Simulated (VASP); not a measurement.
# GaIr (Cmmm) in VASP: further runs

GaIr is run at these levels: PBEsol; tasks: single point.

Program: VASP 6.6.1. These are calculated values, not measurements. Logs are shortened: lines on timing, memory, paths and dates and some standing lists are left out, and cuts for length are marked.

### Step 1. The cell of the first run

It takes space group Cmmm (No. 65, orthorhombic). The conventional cell has a = 4.222 Å, b = 4.275 Å, c = 3.004 Å, α = 90.00°, β = 90.00°, γ = 90.00°. Within 3.4 Å of Ga (site symmetry mmm) lie 8 Ir at 2.59 to 2.61 Å and 6 Ga at 3.00 Å. Within 3.4 Å of Ir (site symmetry mmm) lie 8 Ga at 2.59 to 2.61 Å and 6 Ir at 3.00 Å.

### Step 2. Single point, PBEsol (strain +0.0125 x Voigt [0, 0, 0, 1, 0, 0])

File INCAR:

```
SYSTEM = GaIr
PREC     = Accurate       ! precision mode
ENCUT    = 520            ! plane-wave cutoff, eV
EDIFF    = 1E-7           ! SCF threshold, eV
ISMEAR   = 0              ! smearing method
SIGMA    = 0.15           ! smearing width, eV
LREAL    = .FALSE.        ! projectors in reciprocal space
LASPH    = .TRUE.         ! aspherical terms in the spheres
NELM     = 100            ! most SCF steps
ALGO     = Fast           ! electronic algorithm
ISIF     = 2              ! what is computed and relaxed
LWAVE    = .FALSE.        ! write WAVECAR
LCHARG   = .FALSE.        ! write CHGCAR
GGA      = PS             ! functional
NBANDS   = 18             ! bands
```

File KPOINTS:

```
regular mesh
0
G
  16 16 16
  0 0 0
```

File POSCAR:

```
GaIr
1.0
    3.0040000000      0.0000000000      0.0000000000
    0.0000000000      3.0040000000      0.0187750000
    0.0000000000      0.0187750000      3.0040000000
Ga Ir
1 1
Direct
    0.0000000000      0.0000000000      0.0000000000
    0.5000000000      0.5000000000      0.5000000000
```

Potentials or basis: VASP PAW PBE potentials, release 64 (Ga_d, Ir).

Started as:

```
$ cat potpaw_PBE.64/Ga_d/POTCAR potpaw_PBE.64/Ir/POTCAR > POTCAR
$ mpirun -np 1 vasp_std > vasp.out
```

OUTCAR:

```text
SYSTEM = GaIr
   PREC = Accurate
   ENCUT = 520
   EDIFF = 1E-7
   ISMEAR = 0
   LREAL = .FALSE.
   LASPH = .TRUE.
   NELM = 100
   ISIF = 2
   GGA = PS

 ion  position               nearest neighbor table
   1  0.000  0.000  0.000-   2 2.59   2 2.59   2 2.59   2 2.59   2 2.61   2 2.61   2 2.61   2 2.61

   2  0.500  0.500  0.500-   1 2.59   1 2.59   1 2.59   1 2.59   1 2.61   1 2.61   1 2.61   1 2.61

  LATTYP: Found a base centered orthorhombic cell.
 ALAT       =     4.2217456817
 B/A-ratio  =     1.0125786164
 C/A-ratio  =     0.7115539936

  Lattice vectors:

 A1 = (   0.0000000000,  -0.0187750000,  -3.0040000000)
 A2 = (   0.0000000000,   3.0040000000,   0.0187750000)
 A3 = (   3.0040000000,   0.0000000000,   0.0000000000)

Analysis of symmetry for initial positions (statically):
=====================================================================
 Subroutine PRICEL returns:
 Original cell was already a primitive cell.

 Routine SETGRP: Setting up the symmetry group for a
 base centered orthorhombic supercell.

 Subroutine GETGRP returns: Found  8 space group operations
 (whereof  8 operations were pure point group operations)
 out of a pool of  8 trial point group operations.

The static configuration has the point symmetry D_2h.

Analysis of symmetry for dynamics (positions and initial velocities):
=====================================================================
 Subroutine PRICEL returns:
 Original cell was already a primitive cell.

 Routine SETGRP: Setting up the symmetry group for a
 base centered orthorhombic supercell.

 Subroutine GETGRP returns: Found  8 space group operations
 (whereof  8 operations were pure point group operations)
 out of a pool of  8 trial point group operations.

The dynamic configuration has the point symmetry D_2h.

 Subroutine INISYM returns: Found  8 space group operations
 (whereof  8 operations are pure point group operations),
 and found     1 'primitive' translations

----------------------------------------------------------------------------------------

                                     Primitive cell

  volume of cell :      27.1071

  direct lattice vectors                    reciprocal lattice vectors
     3.004000000  0.000000000  0.000000000     0.332889481  0.000000000  0.000000000
     0.000000000  3.004000000  0.018775000     0.000000000  0.332902485 -0.002080641
     0.000000000  0.018775000  3.004000000     0.000000000 -0.002080641  0.332902485

  length of vectors
[... 82 lines left out ...]
   EDIFF  = 0.1E-06   stopping-criterion for ELM
   LREAL  =      F    real-space projection
   EDIFFG = 0.1E-05   stopping-criterion for IOM
   NSW    =      0    number of steps for IOM
   IBRION =     -1    ionic relax: 0-MD 1-quasi-New 2-CG
   NFREE  =      0    steps in history (QN), initial steepest desc. (CG)
   ISIF   =      2    stress and relaxation
   ISYM   =      2    0-nonsym 1-usesym 2-fastsym
   POTIM  = 0.5000    time-step for ionic-motion
   TEBEG  =    0.0;   TEEND  =   0.0 temperature during run
   PSTRESS=    0.0 pullay stress
   NELECT =      22.0000    total number of electrons
   NUPDOWN=      -1.0000    fix difference up-down
   EMIN   =  10.00;   EMAX   =-10.00  energy-range for DOS
   EFERMI =   0.00;   METHOD = LEGACY
   ISMEAR =     0;   SIGMA  =   0.15  broadening in eV -4-tet -1-fermi 0-gaus
   EFERMI_NEDOS =   21; number of points for ismear=-14 and -15
   IALGO  =     68    algorithm
   IMIX   =      4    mixing-type and parameters
     AMIX     =   0.40;   BMIX     =  1.00
     AMIX_MAG =   1.60;   BMIX_MAG =  1.00
  volume/ion in A,a.u.               =      13.55        91.46
  Fermi-wavevector in a.u.,A,eV,Ry     =   1.527055  2.885716 31.727400  2.331898
  Thomas-Fermi vector in A             =   2.635004
   LORBIT       =      0    0 simple, 1 ext, 2 COOP (PROOUT), +10 PAW based schemes
   GGA     = PS    functional components
   LHFCALC =     F    Hartree Fock is set to
   AEXX    =    0.0000 exact exchange contribution
   IVDW    =     0    specifies the selected vdW correction
   LEPSILON=     F    determine dielectric tensor
   LRPA    =     F    only Hartree local field effects (RPA)
 non-spin polarized calculation
 RMM-DIIS sequential band-by-band and
 Gauss-broadening in eV      SIGMA  =   0.15
  energy-cutoff  :      520.00
  volume of cell :       27.11
 maximum number of plane-waves:       742
 NGX is ok and might be reduce to    24
   NGX = 11   NGY = 11   NGZ = 11

 number of electron      22.0000007 magnetization

 Free energy of the ion-electron system (eV)
  ---------------------------------------------------
  ext. energy  EPLUGINS =         0.00000000
  ---------------------------------------------------
  free energy    TOTEN  =       -13.98459442 eV

  energy without entropy =      -13.97725632  energy(sigma->0) =      -13.98092537

 E-fermi :  10.0686     XC(G=0): -13.6566

 val. band max:       10.0647357431   @ k =   0.3750   0.5000   0.0000
 cond. band min:      10.0754649416   @ k =   0.3750  -0.4375   0.3750
 fundamental gap:      0.0107291985
 Fermi energy:        10.0686144642

 k-point     1 :       0.0000    0.0000    0.0000
  band No.  band energies     occupation
      1      -5.5714      2.00000
      2      -5.5712      2.00000
      3      -5.3062      2.00000
      4      -5.3017      2.00000
      5      -5.2972      2.00000
      6      -3.0604      2.00000
[... 481 lines left out ...]
      5      -5.2917      2.00000
      6      -0.8815      2.00000
[... 10 lines left out ...]
     17      23.3169      0.00000
     18      25.5240      0.00000

 [... further k-points ...]

------------------------ aborting loop because EDIFF is reached ----------------------------------------

  FORCE on cell =-STRESS in cart. coord.  units (eV):
  Direction    XX          YY          ZZ          XY          YZ          ZX
  --------------------------------------------------------------------------------------
  -------------------------------------------------------------------------------------
  Total        0.7908411      0.7920393      0.7920393      0.0000000     -0.1667408      0.0000000
  in kB       46.7430441     46.8138641     46.8138641      0.0000000     -9.8552954      0.0000000
  external PRESSURE =      46.7902574 kB  Pullay stress =       0.0000000 kB

 VOLUME and BASIS-vectors are now :
 -----------------------------------------------------------------------------
  energy-cutoff  :      520.00
  volume of cell :       27.11
      direct lattice vectors                 reciprocal lattice vectors
     3.004000000  0.000000000  0.000000000     0.332889481  0.000000000  0.000000000
     0.000000000  3.004000000  0.018775000     0.000000000  0.332902485 -0.002080641
     0.000000000  0.018775000  3.004000000     0.000000000 -0.002080641  0.332902485

 POSITION                                       TOTAL-FORCE (eV/Angst)
 -----------------------------------------------------------------------------------
      0.00000      0.00000      0.00000         0.000000      0.000000      0.000000
      1.50200      1.51139      1.51139         0.000000     -0.000000      0.000000
 -----------------------------------------------------------------------------------
    total drift:                                0.000000      0.000000     -0.000000

  FREE ENERGIE OF THE ION-ELECTRON SYSTEM (eV)
  ---------------------------------------------------
  free  energy   TOTEN  =       -13.9845944181 eV

  energy  without entropy=      -13.9772563245  energy(sigma->0) =      -13.98092537
```

OSZICAR:

```text
N       E                     dE             d eps       ncg     rms          rms(c)
DAV:   1     0.127363033296E+03    0.12736E+03   -0.11161E+04 26526   0.211E+03
DAV:   2    -0.631527649261E+01   -0.13368E+03   -0.12776E+03 23864   0.365E+02
DAV:   3    -0.144409766036E+02   -0.81257E+01   -0.80391E+01 26698   0.836E+01
DAV:   4    -0.145571283957E+02   -0.11615E+00   -0.11606E+00 27380   0.984E+00
DAV:   5    -0.145597019512E+02   -0.25736E-02   -0.25734E-02 29508   0.137E+00    0.131E+01
RMM:   6    -0.140728220206E+02    0.48688E+00   -0.75105E-01 28570   0.792E+00    0.430E+00
RMM:   7    -0.140058469171E+02    0.66975E-01   -0.99967E-02 33656   0.341E+00    0.251E+00
RMM:   8    -0.139854410110E+02    0.20406E-01   -0.32588E-02 32857   0.129E+00    0.323E-01
RMM:   9    -0.139845685406E+02    0.87247E-03   -0.62401E-03 34410   0.824E-01    0.119E-01
RMM:  10    -0.139846004583E+02   -0.31918E-04   -0.93793E-04 37375   0.288E-01    0.494E-02
RMM:  11    -0.139845934245E+02    0.70337E-05   -0.28124E-04 31116   0.209E-01    0.251E-02
RMM:  12    -0.139845932140E+02    0.21052E-06   -0.78473E-05 37410   0.804E-02    0.999E-03
RMM:  13    -0.139845944427E+02   -0.12287E-05   -0.14733E-05 37488   0.291E-02    0.550E-03
RMM:  14    -0.139845945084E+02   -0.65705E-07   -0.24496E-06 34896   0.127E-02    0.401E-03
RMM:  15    -0.139845944181E+02    0.90260E-07   -0.42712E-07 27768   0.558E-03
   1 F= -.13984594E+02 E0= -.13980925E+02  d E =-.733809E-02
```

stdout:

```text
POSCAR found type information on POSCAR GaIr
 POSCAR found :  2 types and       2 ions
 scaLAPACK will be used
 -----------------------------------------------------------------------------
|                                                                             |
|                                                                             |
|     You enforced a specific xc type in the INCAR file but a different       |
|     I HOPE YOU KNOW WHAT YOU ARE DOING!                                     |
|                                                                             |
 -----------------------------------------------------------------------------

 LDA part: xc-table for (Slater+PW92), standard interpolation
 POSCAR, INCAR and KPOINTS ok, starting setup
 FFT: planning ... GRIDC
 FFT: planning ... GRID_SOFT
 FFT: planning ... GRID
 WAVECAR not read
 entering main loop
WARNING in EDDRMM: call to ZHEGV failed, returncode =   8  4     16
WARNING in EDDRMM: call to ZHEGV failed, returncode =   6  3     17
WARNING in EDDRMM: call to ZHEGV failed, returncode =   8  4     16
WARNING in EDDRMM: call to ZHEGV failed, returncode =   8  4     15
WARNING in EDDRMM: call to ZHEGV failed, returncode =   6  3     13
```

Wall time 2.9 min (1 thread of AMD EPYC 9R45 (Zen 5), shared host); peak memory 0.39 GiB.

What came out:

- Free energy: -13.9846 eV
- Pressure: 4.7 GPa
- Band gap on the k mesh: zero (bands 11 and 12 overlap by 0.77 eV)

Stress tensor (GPa, compression positive):
```
 4.67  0.00  0.00
 0.00  4.68 -0.99
 0.00 -0.99  4.68
```

Caveat: the cell differs from its parent crystal (strain +0.0125 x Voigt [0, 0, 0, 1, 0, 0]); the cell stands under pressure; the PAW data sets were made with another functional, which shifts forces and pressure a little; spin-orbit coupling is left out, which moves the levels of the heavy elements.

### Step 3. Single point, PBEsol (strain +0.0075 x Voigt [0, 0, 0, 1, 0, 0])

INCAR, as its differences from that of step 2:

```diff
@@ -3,3 +3,3 @@
 ENCUT    = 520            ! plane-wave cutoff, eV
-EDIFF    = 1E-7           ! SCF threshold, eV
+EDIFF    = 1E-6           ! SCF threshold, eV
 ISMEAR   = 0              ! smearing method
@@ -8,3 +8,3 @@
 LASPH    = .TRUE.         ! aspherical terms in the spheres
-NELM     = 100            ! most SCF steps
+NELM     = 60             ! most SCF steps
 ALGO     = Fast           ! electronic algorithm
```

File KPOINTS:

```
Automatic mesh
0
G
  16 16 16
  0 0 0
```

File POSCAR:

```
GaIr
1.0
    3.0040000000      0.0000000000      0.0000000000
    0.0000000000      3.0040000000      0.0112650000
    0.0000000000      0.0112650000      3.0040000000
Ga Ir
1 1
Direct
    0.0000000000      0.0000000000      0.0000000000
    0.5000000000      0.5000000000      0.5000000000
```

Potentials or basis: VASP PAW PBE potentials, release 64 (Ga_d, Ir).

Started as:

```
$ cat potpaw_PBE.64/Ga_d/POTCAR potpaw_PBE.64/Ir/POTCAR > POTCAR
$ mpirun -np 1 vasp_std > vasp.out
```

Run time: 2.6 min. Hardware: 1 thread of AMD EPYC 9R45 (Zen 5), shared host; peak memory 0.39 GiB.

The run converged. Its results:

```
Free energy            : -13.9853 eV
Pressure               : 4.6 GPa
Band gap on the k mesh : zero (bands 11 and 12 overlap by 0.75 eV)
```

Stress tensor (GPa, compression positive):
```
 4.59  0.00  0.00
 0.00  4.59 -0.59
 0.00 -0.59  4.59
```

Levels at points of the mesh, in eV from the Fermi level:
```tsv
k point	band 8	band 9	band 10	band 11	band 12	band 13	band 14	band 15
(0.00, 0.00, 0.00)	-5.32	-1.53	-1.52	-1.51	3.75	3.77	3.78	9.40
(0.50, 0.00, 0.00)	-4.99	-3.79	-3.72	-1.47	0.21	8.69	10.94	11.07
(0.00, 0.50, 0.00)	-4.99	-3.75	-3.75	-1.47	0.22	8.69	11.00	11.01
(0.50, 0.50, 0.00)	-3.58	-3.58	-2.72	-2.72	-0.22	2.85	3.55	8.35
(0.00, 0.50, 0.50)	-3.63	-3.53	-2.72	-2.72	-0.23	2.84	3.55	8.35
(0.50, 0.50, 0.50)	-6.86	-1.72	-0.12	-0.12	3.36	3.42	3.48	6.33
```

Caveat: the cell differs from its parent crystal (strain +0.0075 x Voigt [0, 0, 0, 1, 0, 0]); the cell stands under pressure; the PAW data sets were made with another functional, which shifts forces and pressure a little; spin-orbit coupling is left out, which moves the levels of the heavy elements.

### Step 4. Single point, PBEsol (strain +0.0025 x Voigt [0, 0, 0, 1, 0, 0])

INCAR, as its differences from that of step 3:

```diff
@@ -3,3 +3,3 @@
 ENCUT    = 520            ! plane-wave cutoff, eV
-EDIFF    = 1E-6           ! SCF threshold, eV
+EDIFF    = 1E-7           ! SCF threshold, eV
 ISMEAR   = 0              ! smearing method
@@ -12,4 +12,6 @@
 LWAVE    = .FALSE.        ! write WAVECAR
-LCHARG   = .FALSE.        ! write CHGCAR
+LCHARG   = .TRUE.         ! write CHGCAR
 GGA      = PS             ! functional
+LELF     = .TRUE.         ! ELF
+LVHAR    = .TRUE.       
 NBANDS   = 18             ! bands
```

KPOINTS is that of step 3.

File POSCAR:

```
GaIr
1.0
    3.0040000000      0.0000000000      0.0000000000
    0.0000000000      3.0040000000      0.0037550000
    0.0000000000      0.0037550000      3.0040000000
Ga Ir
1 1
Direct
    0.0000000000      0.0000000000      0.0000000000
    0.5000000000      0.5000000000      0.5000000000
```

Started as:

```
$ cat potpaw_PBE.64/Ga_d/POTCAR potpaw_PBE.64/Ir/POTCAR > POTCAR
$ mpirun -np 1 vasp_std > vasp.out
```

Run time: 2.9 min. Hardware: 1 thread of AMD EPYC 9R45 (Zen 5), shared host; peak memory 0.39 GiB.

Results (log left out):

```yaml
Free_energy: -13.9856 eV
Pressure: 4.6 GPa
Band_gap_on_the_k_mesh: zero (bands 11 and 12 overlap by 0.75 eV)
```

Stress tensor (GPa, compression positive):
```
 4.64  0.00  0.00
 0.00  4.64 -0.20
 0.00 -0.20  4.64
```

Levels at points of the mesh, in eV from the Fermi level:
```tsv
k point	band 8	band 9	band 10	band 11	band 12	band 13	band 14	band 15
(0.00, 0.00, 0.00)	-5.33	-1.52	-1.52	-1.52	3.76	3.77	3.77	9.40
(0.50, 0.00, 0.00)	-4.99	-3.77	-3.74	-1.47	0.21	8.69	10.99	11.03
(0.00, 0.50, 0.00)	-4.99	-3.75	-3.75	-1.47	0.21	8.69	11.01	11.01
(0.50, 0.50, 0.00)	-3.58	-3.58	-2.72	-2.72	-0.23	2.85	3.55	8.35
(0.00, 0.50, 0.50)	-3.60	-3.57	-2.72	-2.72	-0.23	2.85	3.55	8.35
(0.50, 0.50, 0.50)	-6.87	-1.72	-0.12	-0.12	3.40	3.42	3.44	6.33
```

Caveat: the cell differs from its parent crystal (strain +0.0025 x Voigt [0, 0, 0, 1, 0, 0]); the cell stands under pressure; the PAW data sets were made with another functional, which shifts forces and pressure a little; spin-orbit coupling is left out, which moves the levels of the heavy elements.

### Step 5. Overview

```tsv
cell	further INCAR settings	gap on the mesh (eV)	pressure (GPa)
a = 3.004 Å, angles 89.3, 90.0, 90.0°, 2 atoms	ALGO = Fast; EDIFF = 1e-07; NBANDS = 18	none	4.7
a = 3.004 Å, angles 89.6, 90.0, 90.0°, 2 atoms	ALGO = Fast; EDIFF = 1e-06; NBANDS = 18	none	4.6
a = 3.004 Å, angles 89.9, 90.0, 90.0°, 2 atoms	ALGO = Fast; EDIFF = 1e-07; NBANDS = 18	none	4.6
```

Alike in all rows: task single point; level PBEsol; potentials or basis VASP PAW PBE potentials, release 64 (Ga_d, Ir); no spin polarisation; k mesh 16 × 16 × 16; cutoff (eV) 520; smearing gaussian 0.15 eV.

Caveats: the cell stands under pressure; the PAW data sets were made with another functional, which shifts forces and pressure a little; spin-orbit coupling is left out, which moves the levels of the heavy elements.

Total energies depend on the potentials used, so only differences within one code and one set of settings carry meaning.

The gap in the log of VASP goes by the Fermi energy; the results here count the filled bands.